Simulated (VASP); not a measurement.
# BiTeI: input slips in a band-gap run and what they do, part 2 of 2

Some runs for the gap of BiTeI get a fault in the input on purpose. Which of them show, and how? The starting structure is a cell with measured lattice constants from the literature and the atomic positions of a computed structure of the Materials Project. Cell and atoms stay as given unless a step says otherwise.

VASP 6.6.1.

Results so far: reference 1.098 eV; a cutoff far too low 0.855 eV.

## 5. Bands with a fixed density without a density file

Level of this step: LDA; plane waves and PAW (Bi_d, I, Te) (VASP).

A slip made on purpose: a fixed density without a density file. Against step 2 the input has ICHARG = 11 (also changed: NELM).

Contents of INCAR:

```
SYSTEM = BiTeI
PREC = Accurate
ENCUT = 350
EDIFF = 1E-06
NELM = 60
ISMEAR = 0
SIGMA = 0.03
LREAL = .FALSE.
ALGO = Normal
GGA = CA
NBANDS = 27
LORBIT = 11
LWAVE = .FALSE.
LCHARG = .FALSE.
KPAR = 4
ICHARG = 11
```

Contents of POSCAR:

```
BiTeI
1.0
    4.3391000738      0.0000000000      0.0000000000
   -2.1695500369      3.7577708935      0.0000000000
    0.0000000000      0.0000000000      6.8540000000
Bi I Te
1 1 1
Direct
    0.0000000000      0.0000000000      0.9213350900
    0.3333333333      0.6666666667      0.2110858600
    0.6666666667      0.3333333333      0.6868790400
```

Contents of KPOINTS:

```
Automatic mesh
0
Gamma
6 6 4
0 0 0
```

Contents of KPOINTS_OPT:

```
Line mode
10
Line-mode
Reciprocal
  0.00000000   0.00000000   0.00000000 GAMMA
  0.50000000   0.00000000   0.00000000 M

  0.50000000   0.00000000   0.00000000 M
  0.33333333   0.33333333   0.00000000 K

  0.33333333   0.33333333   0.00000000 K
  0.00000000   0.00000000   0.00000000 GAMMA

  0.00000000   0.00000000   0.00000000 GAMMA
  0.00000000   0.00000000   0.50000000 A

  0.00000000   0.00000000   0.50000000 A
  0.50000000   0.00000000   0.50000000 L

  0.50000000   0.00000000   0.50000000 L
  0.33333333   0.33333333   0.50000000 H

  0.33333333   0.33333333   0.50000000 H
  0.00000000   0.00000000   0.50000000 A

  0.50000000   0.00000000   0.50000000 L
  0.50000000   0.00000000   0.00000000 M

  0.33333333   0.33333333   0.00000000 K
  0.33333333   0.33333333   0.50000000 H
```

The projector-augmented-wave data sets are Bi_d, I and Te (LDA family, release 64).

Launch:

```console
mpirun -np 4 vasp_std
```

Log:

```text
[banner, memory and clock lines left out]
running    4 mpi-ranks, on    1 nodes
[...]
LDA part: xc-table for (Slater(with rela. corr.)+CA(PZ))
 , standard interpolation
 POSCAR, INCAR and KPOINTS ok, starting setup
[...]
WARNING: CHGCAR is incomplete
|                                                                             |
|     EEEEEEE  RRRRRR   RRRRRR   OOOOOOO  RRRRRR      ###     ###     ###     |
|     E        R     R  R     R  O     O  R     R     ###     ###     ###     |
|     E        R     R  R     R  O     O  R     R     ###     ###     ###     |
|     EEEEE    RRRRRR   RRRRRR   O     O  RRRRRR       #       #       #      |
|     E        R   R    R   R    O     O  R   R                               |
|     E        R    R   R    R   O     O  R    R      ###     ###     ###     |
|     EEEEEEE  R     R  R     R  OOOOOOO  R     R     ###     ###     ###     |
|                                                                             |
|     ERROR: charge density could not be read from file CHGCAR for            |
|     ICHARG>10                                                               |
|                                                                             |
|       ---->  I REFUSE TO CONTINUE WITH THIS SICK JOB ... BYE!!! <----       |
|                                                                             |

1
1
1
1
```

The job ended after 3.8 s (4 MPI ranks of AMD EPYC 9R45, shared host).

VASP stopped with this message: “ERROR: charge density could not be read from file CHGCAR for ICHARG>10”.

## 6. Bands with a wide metal-type smearing

A slip made on purpose: a wide metal-type smearing. Against step 2 the input has ISMEAR = 1 and SIGMA = 1 (also changed: NELM).

INCAR: that of step 5 with these lines changed.

```diff
@@ -5,4 +5,4 @@
 NELM = 60
-ISMEAR = 0
-SIGMA = 0.03
+ISMEAR = 1
+SIGMA = 1
 LREAL = .FALSE.
@@ -15,2 +15 @@
 KPAR = 4
-ICHARG = 11
```

POSCAR is that of step 5.

KPOINTS is that of step 5.

KPOINTS_OPT is that of step 5.

Launch:

```console
mpirun -np 4 vasp_std
```

Log:

```text
[... set-up lines as in an earlier step ...]
 entering main loop
       N       E                     dE             d eps       ncg     rms          rms(c)
DAV:   1     0.189432914587E+03    0.18943E+03   -0.92529E+03  1304   0.749E+02
DAV:   2     0.611510936326E+01   -0.18332E+03   -0.17330E+03  1441   0.214E+02
DAV:   3    -0.108968803667E+02   -0.17012E+02   -0.16891E+02  1594   0.755E+01
DAV:   4    -0.114122116363E+02   -0.51533E+00   -0.51500E+00  1664   0.149E+01
[...]
DAV:  10    -0.112205501997E+02    0.38776E-05   -0.14705E-04  1595   0.499E-02    0.291E-02
DAV:  11    -0.112205517758E+02   -0.15761E-05   -0.11488E-05  1987   0.154E-02    0.121E-02
DAV:  12    -0.112205521957E+02   -0.41993E-06   -0.56472E-07   896   0.366E-03
   1 F= -.11220552E+02 E0= -.11307565E+02  d E =0.261040E+00
 Start KPOINTS_OPT (optional k-point list driver)
k-point batch [1-24\90]
       N       E                     dE             ncg
DAV:   1     0.201005651988E+02   -0.12276E+05     1304
DAV:   2    -0.434237913140E+04   -0.43625E+04     1440
DAV:   3    -0.475430303583E+04   -0.41192E+03     1641
DAV:   4    -0.476704044248E+04   -0.12737E+02     1680
DAV:   5    -0.476740501445E+04   -0.36457E+00     1778
DAV:   6    -0.476741523343E+04   -0.10219E-01     1754
DAV:   7    -0.476741551349E+04   -0.28006E-03     1798
DAV:   8    -0.476741551530E+04   -0.18128E-05     1348
DAV:   9    -0.476741551548E+04   -0.18044E-06     1062
[...]
k-point batch [73-90\90]
       N       E                     dE             ncg
DAV:   1     0.215251676025E+04   -0.12441E+05      972
DAV:   2    -0.111845608117E+04   -0.32710E+04     1099
DAV:   3    -0.142390943073E+04   -0.30545E+03     1252
DAV:   4    -0.143306290122E+04   -0.91535E+01     1229
DAV:   5    -0.143337838244E+04   -0.31548E+00     1436
DAV:   6    -0.143338492603E+04   -0.65436E-02     1287
DAV:   7    -0.143338506820E+04   -0.14217E-03     1475
DAV:   8    -0.143338506927E+04   -0.10737E-05      946
DAV:   9    -0.143338506939E+04   -0.12250E-06      908
```

The job ended after 17 s (4 MPI ranks; peak memory 0.72 GiB; 65 s of CPU time).

Parts of OUTCAR (step 6):

```text
  Total        0.0261339      0.0261339      0.7003757     -0.0000000     -0.0000000      0.0000000
  in kB        0.3746623      0.3746623     10.0407830     -0.0000000     -0.0000000      0.0000000
  external PRESSURE =       3.5967025 kB  Pullay stress =       0.0000000 kB

 POSITION                                       TOTAL-FORCE (eV/Angst)
 -----------------------------------------------------------------------------------
      0.00000      0.00000      6.31483        -0.000000     -0.000000      0.239110
     -0.00000      2.50518      1.44678         0.000000      0.000000      0.338671
      2.16955      1.25259      4.70787        -0.000000      0.000000     -0.577781
 -----------------------------------------------------------------------------------
    total drift:                               -0.000000      0.000000     -0.000391

  FREE ENERGIE OF THE ION-ELECTRON SYSTEM (eV)
  ---------------------------------------------------
  free  energy   TOTEN  =       -11.2205521957 eV

  energy  without entropy=      -11.4815917643  energy(sigma->0) =      -11.30756539

[... 2 parts as in an earlier step ...]

[... 1 further part left out ...]
[key lines of the parts left out:]
E-fermi :   4.5727
```

With a wide metal-type smearing the gap is 1.100 eV, +0.002 eV from the reference.

## 7. The runs compared

```
                                   run            ended  gap (eV)  change (eV)  core minutes
                             reference        converged     1.098            -          1.12
                  a cutoff far too low        converged     0.855       -0.243         0.213
              too few electronic steps    not converged         -            -         0.493
a fixed density without a density file  stopped by VASP         -            -         0.253
            a wide metal-type smearing        converged       1.1        0.002          1.12
```

Core minutes are wall time times ranks of the run shown, on a shared host.

## 8. What came out

- reference gap: 1.098 eV
- gap with a cutoff far too low: 0.855 eV
- gap with a wide metal-type smearing: 1.100 eV
- run with too few electronic steps: not converged
- run with a fixed density without a density file: stopped by VASP

VASP stopped by itself in the run with a fixed density without a density file. The run with too few electronic steps didn't converge. Finished, but with signs in the output that stand out against the reference: a cutoff far too low, with the gap changed by -0.24 eV (signs: a stress of up to 560.5 GPa); a wide metal-type smearing, with the gap changed by less than 0.01 eV (signs: a large entropy term in the energy). Further runs on this material are not shown.

[Lines on the potential files, build, host, timing and source positions are cut from VASP's logs without a mark.]

[Logs are printed without paths, hosts, clocks, repeated set-up lines and the standing remarks that a program may print on its own settings, such as how far it seeks lower states.]

[Hosts, paths, dates, database ids (printed as entryN), source tags and the programs' standing remarks are cut or masked in the printed files.]
